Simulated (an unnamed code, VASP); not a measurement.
**Ge71P (amorphous Ge): VASP beside the unnamed code**

Aim: how closely do two programs agree when they are given the same cell, functional and k mesh? Of the first pair: The structure shown is the start of the unnamed-code relaxation below; VASP solves that cell, so the two are compared at the walk's first step.

Method: plane waves, with VASP 6.6.1 beside it; PBE, in the unnamed code.

## 1. The structure

The cell holds 72 atoms: 71 Ge and 1 P. Cell: a = 11.980 Å, b = 11.980 Å, c = 11.980 Å, α = 90.0°, β = 90.0°, γ = 90.0°. It derives from Ge (amorphous Ge). As first built, before any earlier steps moved the atoms or strained the cell (in the runner's words): 72 atoms (72 Ge) placed at random at 5.05 g/cm^3, melted at 3500 K for 10 ps at fixed volume with the Tersoff potential (Tersoff, Phys. Rev. B 39, 5566 (1989)). Quenched from 3500 K to 300 K at 20 K/ps and fixed volume, annealed at 800 K for 20 ps, held 5 ps, then minimised at fixed cell. Nearest the centre at fractional (0.855, 0.507, 0.748): P72 at 0.00 Å, Ge28 at 2.54 Å, Ge53 at 2.62 Å, Ge9 at 2.65 Å, Ge19 at 2.73 Å, Ge26 at 2.76 Å, Ge45 at 3.48 Å, Ge8 at 3.65 Å.

## 2. The unnamed code: relaxation, PBE

The unnamed code runs on its default PAW (the set named soft_2) files.

The two programs are compared at the cell with which this relaxation starts, whose forces are those of its first step.

input.yaml reads:

```yaml
crystal:
  lattice:
    - [11.9803, 0.0, 0.0]
    - [0.0, 11.9803, 0.0]
    - [0.0, 0.0, 11.9803]
  atoms:
    - { symbol: Ge, position: [0.26192, 0.99282, 0.76495] }
    - { symbol: Ge, position: [0.37674, 0.57999, 0.3903] }
    - { symbol: Ge, position: [0.77582, 0.82576, 0.78435] }
    - { symbol: Ge, position: [0.37477, 0.32804, 0.85695] }
    - { symbol: Ge, position: [0.13398, 0.06089, 0.5089] }
    - { symbol: Ge, position: [0.21284, 0.61799, 0.64254] }
    - { symbol: Ge, position: [0.95574, 0.91474, 0.17532] }
    - { symbol: Ge, position: [0.06494, 0.42267, 0.54395] }
    - { symbol: Ge, position: [0.93858, 0.5592, 0.94666], spin: 0.6 }
    - { symbol: Ge, position: [0.00223, 0.98534, 0.95595] }
    - { symbol: Ge, position: [0.56308, 0.21322, 0.28791] }
    - { symbol: Ge, position: [0.62576, 0.96591, 0.72835] }
    - { symbol: Ge, position: [0.11105, 0.8547, 0.82892] }
    - { symbol: Ge, position: [0.67261, 0.07649, 0.5554] }
    - { symbol: Ge, position: [0.55168, 0.81444, 0.38896] }
    - { symbol: Ge, position: [0.24243, 0.91295, 0.42408] }
    - { symbol: Ge, position: [0.49782, 0.14906, 0.47467] }
    - { symbol: Ge, position: [0.23409, 0.68192, 0.03677] }
    - { symbol: Ge, position: [0.73943, 0.38139, 0.59662], spin: 0.6 }
    - { symbol: Ge, position: [0.41825, 0.40203, 0.04814] }
    - { symbol: Ge, position: [0.07088, 0.10067, 0.13898] }
    - { symbol: Ge, position: [0.24325, 0.31106, 0.30794] }
    - { symbol: Ge, position: [0.6489, 0.95702, 0.04783] }
    - { symbol: Ge, position: [0.67292, 0.61297, 0.01208] }
    - { symbol: Ge, position: [0.26885, 0.90173, 0.223] }
    - { symbol: Ge, position: [0.87766, 0.27985, 0.77929], spin: 0.6 }
    - { symbol: Ge, position: [0.37439, 0.71607, 0.73886] }
    - { symbol: Ge, position: [0.69486, 0.63388, 0.80368], spin: 0.6 }
    - { symbol: Ge, position: [0.66875, 0.39417, 0.2537] }
    - { symbol: Ge, position: [0.56007, 0.62773, 0.4829] }
    - { symbol: Ge, position: [0.68936, 0.06223, 0.21993] }
    - { symbol: Ge, position: [0.54224, 0.37744, 0.70979] }
    - { symbol: Ge, position: [0.53004, 0.59043, 0.6874] }
    - { symbol: Ge, position: [0.15877, 0.46931, 0.2062] }
    - { symbol: Ge, position: [0.87387, 0.36097, 0.24166] }
    - { symbol: Ge, position: [0.82415, 0.86726, 0.98605] }
    - { symbol: Ge, position: [0.89495, 0.86081, 0.37758] }
    - { symbol: Ge, position: [0.94302, 0.30056, 0.42683] }
    - { symbol: Ge, position: [0.72648, 0.51645, 0.42153] }
    - { symbol: Ge, position: [0.85282, 0.17661, 0.58083] }
    - { symbol: Ge, position: [0.34974, 0.56129, 0.16846] }
    - { symbol: Ge, position: [0.62096, 0.41555, 0.04954] }
    - { symbol: Ge, position: [0.43459, 0.76884, 0.22107] }
    - { symbol: Ge, position: [0.38672, 0.27892, 0.59552] }
    - { symbol: Ge, position: [0.0806, 0.32455, 0.72927] }
    - { symbol: Ge, position: [0.22366, 0.70776, 0.45086] }
    - { symbol: Ge, position: [0.9656, 0.21262, 0.97753] }
    - { symbol: Ge, position: [0.71191, 0.94579, 0.39095] }
    - { symbol: Ge, position: [0.21683, 0.17377, 0.67066] }
    - { symbol: Ge, position: [0.10922, 0.7785, 0.16805] }
    - { symbol: P, position: [0.85487, 0.50677, 0.74827], spin: 0.6 }
    - { symbol: Ge, position: [0.65217, 0.28036, 0.87629] }
    - { symbol: Ge, position: [0.96181, 0.82195, 0.68322] }
    - { symbol: Ge, position: [0.9813, 0.61685, 0.60753], spin: 0.6 }
    - { symbol: Ge, position: [0.95067, 0.97717, 0.54485] }
    - { symbol: Ge, position: [0.22274, 0.46562, 0.79598] }
    - { symbol: Ge, position: [0.42927, 0.95088, 0.47858] }
    - { symbol: Ge, position: [0.85416, 0.17485, 0.15482] }
    - { symbol: Ge, position: [0.11903, 0.63477, 0.87393] }
    - { symbol: Ge, position: [0.89721, 0.64845, 0.40855] }
    - { symbol: Ge, position: [0.09175, 0.17711, 0.34469] }
    - { symbol: Ge, position: [0.27087, 0.41722, 0.48391] }
    - { symbol: Ge, position: [0.00187, 0.40348, 0.07332] }
    - { symbol: Ge, position: [0.56871, 0.07988, 0.89628] }
    - { symbol: Ge, position: [0.28264, 0.0754, 0.10954] }
    - { symbol: Ge, position: [0.85117, 0.68398, 0.0938] }
    - { symbol: Ge, position: [0.54461, 0.77307, 0.04716] }
    - { symbol: Ge, position: [0.43153, 0.90372, 0.67415] }
    - { symbol: Ge, position: [0.38898, 0.24182, 0.17924] }
    - { symbol: Ge, position: [0.37595, 0.79362, 0.93595] }
    - { symbol: Ge, position: [0.08022, 0.63213, 0.3145] }
    - { symbol: Ge, position: [0.36999, 0.00927, 0.9344] }
magnetization:
  spin_polarized: true
kpoints:
  mp_grid: { grid: [1, 1, 1] }
hamiltonian:
  xc: pbe
scf:
  occupations: { method: fermi_dirac, width: 0.025 }
  lower_state_search: "off"
output:
  forces: true
  eigenvalues: true
relax:
  f_tol: 0.05
  max_steps: 90
```

Started as:

```sh
$ dft run input.yaml --threads 4 --pin off --max-ram 15872MiB --backend cpu --events-out ev --progress --plain --runs-dir out
```

Numbers of over 12 decimals in the logs are rounded to 6 here.

Log:

```text
Engine: dft, aarch64-unknown-linux-gnu
Pseudopotentials: kind: paw
Pseudopotential: Ge, paw, valence charge 14, recommended cutoff 420 eV (normal), Ge.paw
Pseudopotential: P, paw, valence charge 5, recommended cutoff 420 eV (normal), P.paw
Functional definition: PBE
  parameter kappa = 0.804
  parameter beta = 0.066725
  exchange = pbe_x(kappa = kappa, mu = beta*pi^2/3)
  correlation = pbe_c(beta = beta)
Crystal: 72 atoms, lattice volume = 1719.504 Å³
Basis set: ecut = 420 eV, 33401 PW (Γ), exchange–correlation on 162×162×162 points (8 copies of the dense FFT grid, shifted against one another)
Bands: 602, of which v1, the nominal top of the filled ones, is band 500 counted from 1 (499 counted from 0)
Symmetry: 1 space group operations
Space group: P1 (ITA 1), of the structure as read, at distance tolerance 1.2e-4 Å
Magnetic group: BNS 1.1 (UNI 1), of the structure as read, at distance tolerance 1.2e-4 Å
k-points: 1
Non-local potential: Ge, projectors of the file, l = 0: 2, l = 1: 2, l = 2: 3, l = 3: 1
Non-local potential: P, projectors of the file, l = 0: 2, l = 1: 2, l = 2: 2
PAW form: soft (Blöchl's): semilocal exchange-correlation on the pseudo side does not see the compensation charge
PAW one-centre angular grid: Ge, 590 points (default); XC on 64 Gauss nodes
PAW one-centre angular grid: P, 110 points (default); XC on 64 Gauss nodes
Initial density: superposition of atomic densities (chi_scale 0.1, normalization cell)
Starting moments: Σ|m| = 3.6 μB on 6 of 72 sites
Initial wavefunctions: pseudopotential atomic-orbital guess
Functional: x = pbe(κ = 0.804, μ = 0.219515), c = pbe(β = 0.066725)
iter 1 solved again at ethr=1.62e-3 eV; its pass at ethr=3.10e-3 eV (dr2=1.62e1 eV) is discarded
SCF iter   1: F=—  HF=-305685.894021 eV  |F-HF|=—  |Δ(HF+E_count)|=         —  Δρ=2.05e-2 (↑2.05e-2 ↓2.05e-2)  dr2=1.63e1  dr2_m=3.55e0  M=0.250 μB ∫|m|=0.533 μB  β_m=0.30  ethr=1.62e-3  ⟨swp⟩=2.0  Hψ=5823  notcnv=0
preconditioner: auto → Kerker (q_TF=auto, 2.492 Å⁻¹)  [metal: Δε(μ)=0.025 eV  Ē_g=21.888 eV  σ=0.025 eV  W_gap=0.25  n_scr=460 (ndim 8)  ℏωp=28.3 eV  f_vac=0.041  D(μ)=18.85/eV (n_scr^D=80)]
spin=Collinear: Kerker preconditioning applied to the charge; magnetization (m = ρ↑ − ρ↓) channel mixes plain (no charge-response kernel on spin).
SCF iter   2: F=—  HF=-305685.466421 eV  |F-HF|=—  |Δ(HF+E_count)|=   4.28e-1  Δρ=1.55e-2 (↑1.53e-2 ↓1.55e-2)  dr2=1.11e1  dr2_m=1.76e0  M=0.217 μB ∫|m|=0.437 μB  β_m=0.30  ethr=1.62e-3  ⟨swp⟩=1.0  Hψ=1204  notcnv=0
SCF iter   3: F=—  HF=-305683.944554 eV  |F-HF|=—  |Δ(HF+E_count)|=    1.52e0  Δρ=7.96e-3 (↑7.76e-3 ↓7.96e-3)  dr2=9.83e-1  dr2_m=8.79e-1  M=0.224 μB ∫|m|=0.391 μB  β_m=0.30  ethr=1.11e-3  ⟨swp⟩=8.5  Hψ=1593  notcnv=0  defer=2
SCF iter   4: F=—  HF=-305683.967910 eV  |F-HF|=—  |Δ(HF+E_count)|=   2.34e-2  Δρ=5.67e-3 (↑5.67e-3 ↓5.52e-3)  dr2=6.01e-1  dr2_m=4.34e-1  M=0.195 μB ∫|m|=0.331 μB  β_m=0.30  ethr=9.84e-5  ⟨swp⟩=2.0  Hψ=2408  notcnv=0  defer=178
SCF iter   5: F=—  HF=-305684.063861 eV  |F-HF|=—  |Δ(HF+E_count)|=   9.60e-2  Δρ=3.90e-3 (↑3.90e-3 ↓3.70e-3)  dr2=1.35e-1  dr2_m=2.16e-1  M=0.172 μB ∫|m|=0.282 μB  β_m=0.30  ethr=6.01e-5  ⟨swp⟩=2.0  Hψ=2052  notcnv=0  defer=178
SCF iter   6: F=—  HF=-305684.075398 eV  |F-HF|=—  |Δ(HF+E_count)|=   1.15e-2  Δρ=2.78e-3 (↑2.58e-3 ↓2.78e-3)  dr2=4.87e-2  dr2_m=1.08e-1  M=0.152 μB ∫|m|=0.243 μB  β_m=0.30  ethr=1.35e-5  ⟨swp⟩=2.0  Hψ=2052  notcnv=0  defer=178
SCF iter   7: F=—  HF=-305684.113452 eV  |F-HF|=—  |Δ(HF+E_count)|=   3.81e-2  Δρ=2.01e-3 (↑1.78e-3 ↓2.01e-3)  dr2=1.89e-2  dr2_m=5.36e-2  M=0.135 μB ∫|m|=0.210 μB  β_m=0.30  ethr=4.88e-6  ⟨swp⟩=2.0  Hψ=2141  notcnv=0  defer=178
Mixer restart at iter 7: flushing history
spin-set hold released at iteration 7 (site moments contracting): the magnetisation degrees of freedom join the quasi-Newton model from the next iteration; the mixer history was flushed
SCF iter   8: F=—  HF=-305684.115313 eV  |F-HF|=—  |Δ(HF+E_count)|=   1.86e-3  Δρ=1.39e-3 (↑1.29e-3 ↓1.39e-3)  dr2=1.44e-2  dr2_m=2.68e-2  M=0.121 μB ∫|m|=0.184 μB  β_m=0.62  ethr=1.89e-6  ⟨swp⟩=3.0  Hψ=2115  notcnv=0  defer=178
SCF iter   9: F=—  HF=-305684.125241 eV  |F-HF|=—  |Δ(HF+E_count)|=   9.93e-3  Δρ=1.86e-4 (↑1.64e-4 ↓1.86e-4)  dr2=6.00e-3  dr2_m=1.82e-4  M=0.077 μB ∫|m|=0.106 μB  β_m=0.60  ethr=1.44e-6  ⟨swp⟩=2.0  Hψ=1670  notcnv=0  defer=178
SCF iter  10: F=—  HF=-305684.126325 eV  |F-HF|=—  |Δ(HF+E_count)|=   1.08e-3  Δρ=9.87e-5 (↑9.69e-5 ↓9.87e-5)  dr2=3.89e-3  dr2_m=2.48e-5  M=0.061 μB ∫|m|=0.082 μB  β_m=0.80  ethr=6.01e-7  ⟨swp⟩=2.0  Hψ=2026  notcnv=0  defer=178
SCF iter  11: F=—  HF=-305684.128217 eV  |F-HF|=—  |Δ(HF+E_count)|=   1.89e-3  Δρ=3.87e-5 (↑3.87e-5 ↓3.85e-5)  dr2=2.90e-4  dr2_m=8.09e-6  M=0.011 μB ∫|m|=0.020 μB  β_m=0.90  ethr=3.89e-7  ⟨swp⟩=2.0  Hψ=1318  notcnv=0  defer=178
[...]
--- Relaxed structure (3 steps of the walk, 3 accepted, 0 SCFs on fresh bases) ---
  F+E_penalty+E_count = -305684.24058722 eV   max|allowed force component| = 3.826e-2 eV/Å
  atoms:
    - { symbol: Ge, position: [0.262995, 0.992833, 0.764488] }
    - { symbol: Ge, position: [0.375110, 0.577401, 0.391815] }
    - { symbol: Ge, position: [0.776353, 0.828564, 0.786636] }
    - { symbol: Ge, position: [0.376724, 0.328267, 0.857105] }
    - { symbol: Ge, position: [0.132309, 0.059015, 0.507617] }
    - { symbol: Ge, position: [0.214246, 0.619475, 0.645848] }
    - { symbol: Ge, position: [0.953645, 0.915229, 0.177077] }
    - { symbol: Ge, position: [0.064476, 0.422473, 0.544212] }
    - { symbol: Ge, position: [0.940195, 0.562097, 0.941033] }
    - { symbol: Ge, position: [0.00224368, 0.985307, 0.953294] }
    - { symbol: Ge, position: [0.561164, 0.212603, 0.288107] }
    - { symbol: Ge, position: [0.625494, 0.968213, 0.729565] }
    - { symbol: Ge, position: [0.111768, 0.855748, 0.828869] }
    - { symbol: Ge, position: [0.674663, 0.078572, 0.556574] }
    - { symbol: Ge, position: [0.550199, 0.813750, 0.388710] }
    - { symbol: Ge, position: [0.242220, 0.911237, 0.423935] }
    - { symbol: Ge, position: [0.498189, 0.148458, 0.475606] }
    - { symbol: Ge, position: [0.232748, 0.682686, 0.037924] }
    - { symbol: Ge, position: [0.743765, 0.389421, 0.598121] }
    - { symbol: Ge, position: [0.418478, 0.402991, 0.048554] }
    - { symbol: Ge, position: [0.069110, 0.098870, 0.137852] }
    - { symbol: Ge, position: [0.240887, 0.311004, 0.307327] }
    - { symbol: Ge, position: [0.649217, 0.957256, 0.049006] }
    - { symbol: Ge, position: [0.672430, 0.610537, 0.00970345] }
[...]
- { symbol: P, position: [0.853614, 0.512255, 0.749973] }
[...]
- { symbol: Ge, position: [0.281596, 0.074466, 0.109572] }
    - { symbol: Ge, position: [0.850902, 0.681019, 0.090642] }
    - { symbol: Ge, position: [0.545461, 0.772953, 0.045717] }
    - { symbol: Ge, position: [0.432736, 0.903857, 0.673603] }
    - { symbol: Ge, position: [0.387077, 0.241876, 0.178808] }
    - { symbol: Ge, position: [0.375799, 0.794031, 0.936386] }
    - { symbol: Ge, position: [0.077942, 0.631097, 0.315851] }
    - { symbol: Ge, position: [0.369920, 0.010201, 0.934500] }
```

The job ended after 4.9 min (4 threads of Arm Neoverse V1, shared host; peak memory 4.8 GiB).

## 3. VASP: single point, PBE, start cell, pair 1

The same cell, functional, mesh and smearing now go to VASP, with its own data sets.

Lines of VASP's logs that name or quote its potential files are left out.

INCAR reads:

```
SYSTEM = Ge71P
PREC = Accurate
ENCUT = 410
EDIFF = 1E-06
NELM = 200
ISMEAR = -1
SIGMA = 0.025
LREAL = Auto
ALGO = Normal
GGA = PE
NBANDS = 584
ISPIN = 2
MAGMOM = 0 -0 -0 -0 -0 -0 -0 -0 -0 -0 -0 -0 -0 0 -0 -0 -0 -0 -0 -0 -0 -0 0 0 -0 -0 -0 -0 -0 -0 -0 -0 0 -0 -0 0 -0 -0 -0 -0 -0 -0 -0 -0 -0 -0 -0 0 -0 -0 -0 -0 -0 -0 -0 -0 -0 -0 -0 0 -0 -0 -0 -0 -0 -0 -0 -0 -0 -0 -0 -0
LORBIT = 11
LWAVE = .FALSE.
LCHARG = .FALSE.
ISIF = 2
LASPH = .TRUE.
GGA_COMPAT = .FALSE.
NCORE = 2
```

POSCAR reads:

```
Ge71P
1.0
   11.9803000000      0.0000000000      0.0000000000
    0.0000000000     11.9803000000      0.0000000000
    0.0000000000      0.0000000000     11.9803000000
Ge P
71 1
Direct
    0.2619216547      0.9928215487      0.7649474554
    0.3767434872      0.5799938232      0.3902990743
    0.7758236438      0.8257639625      0.7843459680
    0.3747735866      0.3280385299      0.8569484904
    0.1339782810      0.0608916304      0.5089021143
    0.2128410808      0.6179895328      0.6425381668
    0.9557440131      0.9147433704      0.1753211522
    0.0649399431      0.4226688814      0.5439513201
    0.9385825063      0.5592013556      0.9466624375
    0.0022286587      0.9853426041      0.9559526890
    0.5630827275      0.2132166974      0.2879059790
    0.6257606237      0.9659107034      0.7283540479
    0.1110489721      0.8547031377      0.8289191423
    0.6726125389      0.0764922414      0.5554034540
    0.5516806758      0.8144370341      0.3889635485
    0.2424313248      0.9129487575      0.4240795306
    0.4978172500      0.1490613758      0.4746709181
    0.2340926354      0.6819194845      0.0367686953
    0.7394305652      0.3813927865      0.5966211197
    0.4182532992      0.4020266604      0.0481373588
    0.0708830330      0.1006736058      0.1389781558
    0.2432493343      0.3110606579      0.3079388663
    0.6488986085      0.9570211097      0.0478285185
    0.6729213793      0.6129729639      0.0120781616
    0.2688496949      0.9017303406      0.2229994241
    0.8776574877      0.2798510889      0.7792876639
    0.3743896230      0.7160672103      0.7388629667
    0.6948573909      0.6338822901      0.8036777042
    0.6687478611      0.3941720992      0.2536998239
    0.5600694473      0.6277305243      0.4829010960
    0.6893566939      0.0622271562      0.2199277147
    0.5422401776      0.3774362912      0.7097902390
    0.5300368104      0.5904276187      0.6874034874
    0.1587689791      0.4693121207      0.2061968398
    0.8738679332      0.3609675885      0.2416633974
    0.8241529845      0.8672570804      0.9860521022
    0.8949525471      0.8608131683      0.3775781909
    0.9430231296      0.3005600861      0.4268340526
    0.7264759647      0.5164478352      0.4215336845
    0.8528167074      0.1766065958      0.5808285268
    0.3497408245      0.5612881147      0.1684598883
    0.6209610778      0.4155488594      0.0495396609
    0.4345884494      0.7688371744      0.2210712586
    0.3867181957      0.2789162208      0.5955193109
    0.0805989833      0.3245494687      0.7292722219
    0.2236588399      0.7077619091      0.4508568233
    0.9656018631      0.2126240578      0.9775297781
    0.7119103862      0.9457859987      0.3909501432
    0.2168309642      0.1737686035      0.6706593324
    0.1092209711      0.7785030425      0.1680508835
    0.6521706468      0.2803602581      0.8762885737
    0.9618123085      0.8219493669      0.6832216222
    0.9813026385      0.6168459888      0.6075306962
    0.9506690150      0.9771708555      0.5448528000
    0.2227406659      0.4656227306      0.7959817367
    0.4292713872      0.9508776909      0.4785773311
    0.8541605803      0.1748537182      0.1548208309
    0.1190287388      0.6347670759      0.8739263624
    0.8972062469      0.6484478686      0.4085540429
    0.0917506239      0.1771074180      0.3446908675
    0.2708696777      0.4172182667      0.4839110874
    0.0018697362      0.4034790448      0.0733203676
    0.5687086300      0.0798811382      0.8962797259
    0.2826389990      0.0753987797      0.1095381585
    0.8511723413      0.6839812025      0.0938039949
    0.5446107360      0.7730691218      0.0471607556
    0.4315334341      0.9037169353      0.6741483936
    0.3889802426      0.2418219911      0.1792359123
    0.3759505188      0.7936195254      0.9359531898
    0.0802233667      0.6321294125      0.3144996369
    0.3699907348      0.0092735574      0.9344006411
    0.8548700784      0.5067736200      0.7482700767
```

KPOINTS reads:

```
Automatic mesh
0
Gamma
1 1 1
0 0 0
```

Potentials, in the order of the species: Ge_d and P (PBE family, release 64).

Started as:

```sh
$ mpirun -np 8 vasp_gam
```

Log:

```text
[banner, memory and clock lines left out]
running    8 mpi-ranks, on    1 nodes
[...]
LDA part: xc-table for (Slater+PW92), standard interpolation
 POSCAR, INCAR and KPOINTS ok, starting setup
[...]
entering main loop
       N       E                     dE             d eps       ncg     rms          rms(c)
DAV:   1     0.188555570673E+05    0.18856E+05   -0.35839E+05  2392   0.476E+03
DAV:   2     0.434797552995E+04   -0.14508E+05   -0.13999E+05  2336   0.108E+03
DAV:   3     0.543354560917E+03   -0.38046E+04   -0.36501E+04  2336   0.298E+02
DAV:   4    -0.232158899460E+03   -0.77551E+03   -0.71147E+03  2640   0.127E+02
[...]
DAV:  17    -0.310746073499E+03   -0.11529E-04   -0.97084E-05  2584   0.460E-02    0.404E-03
DAV:  18    -0.310746076373E+03   -0.28739E-05   -0.27635E-05  2176   0.296E-02    0.217E-03
DAV:  19    -0.310746077244E+03   -0.87093E-06   -0.96077E-06  2280   0.164E-02
   1 F= -.31074608E+03 E0= -.31072860E+03  d E =-.349489E-01  mag=    -0.0003
```

From OUTCAR (step 3):

```text
  FREE ENERGIE OF THE ION-ELECTRON SYSTEM (eV)
  ---------------------------------------------------
  free  energy   TOTEN  =      -310.7460772439 eV

  energy  without entropy=     -310.7111283285  energy(sigma->0) =     -310.72860279

 magnetization (x)
# of ion       s       p       d       tot
------------------------------------------
    1       -0.000   0.000   0.000   0.000
    2        0.000  -0.000  -0.000  -0.000
    3        0.000  -0.000  -0.000  -0.000
    4       -0.000   0.000   0.000   0.000
    5        0.000  -0.000   0.000   0.000
    6        0.000  -0.000  -0.000  -0.000
    7       -0.000  -0.000  -0.000  -0.000
    8        0.000  -0.000  -0.000  -0.000
    9       -0.000  -0.000  -0.000  -0.000
   10       -0.000  -0.000  -0.000  -0.000
   11        0.000   0.000  -0.000   0.000
   12       -0.000  -0.000  -0.000  -0.000
   13       -0.000  -0.000  -0.000  -0.000
[...]
--------------------------------------------------
tot         -0.000  -0.000  -0.000  -0.000
```

The run ends at a pressure of 0.20 GPa, with forces up to 0.55 eV/Å.

## 4. Side by side

Known differences besides the potentials themselves: the cutoff is 420 eV in the unnamed code and 410 eV in VASP (PREC = Accurate, projectors in real space). Total energies have different zeros and are not compared.

Forces on 10 of the 72 atoms, those with the largest forces and the largest differences (eV/Å; atoms numbered as in POSCAR):

| atom | unnamed code x, y, z | VASP x, y, z |
| --- | --- | --- |
| Ge9 | -0.059, 0.107, -0.246 | -0.061, 0.108, -0.247 |
| Ge19 | 0.114, 0.247, 0.039 | 0.112, 0.248, 0.038 |
| Ge26 | 0.007, 0.162, -0.048 | 0.004, 0.164, -0.044 |
| Ge28 | 0.463, -0.243, -0.150 | 0.463, -0.247, -0.151 |
| Ge33 | 0.019, -0.138, -0.091 | 0.022, -0.136, -0.090 |
| Ge37 | -0.009, -0.103, -0.021 | -0.015, -0.099, -0.021 |
| Ge53 | -0.032, -0.096, 0.177 | -0.034, -0.095, 0.176 |
| Ge56 | -0.033, -0.013, 0.023 | -0.036, -0.020, 0.027 |
| Ge71 | -0.019, 0.042, -0.009 | -0.027, 0.042, -0.011 |
| P72 | -0.293, 0.261, 0.186 | -0.295, 0.262, 0.186 |

The forces differ by 2.4 meV/Å r.m.s., which is 3.4 % of the r.m.s. force of 0.071 eV/Å (both taken over all components). Moments aren't recorded for both runs of this pair, so they may hold unlike magnetic states.

## 5. The unnamed code: relaxation, PBE

This run makes the geometry at which the two programs are then compared.

The structure compared here is the end of the unnamed-code relaxation.

This is the run of step 2 again, met here at its other cell.

(Continued in part 2 of 2.)

[Lines on the potential files, build, host, timing and source positions are cut from VASP's logs without a mark.]

[Logs are printed without paths, hosts, clocks, repeated set-up lines and the standing remarks that a program may print on its own settings, such as how far it seeks lower states.]

[Hosts, paths, dates, database ids (printed as entryN), source tags and the programs' standing remarks are cut or masked in the printed files.]

[VASP runs that did not converge can be left out without a line of their own.]
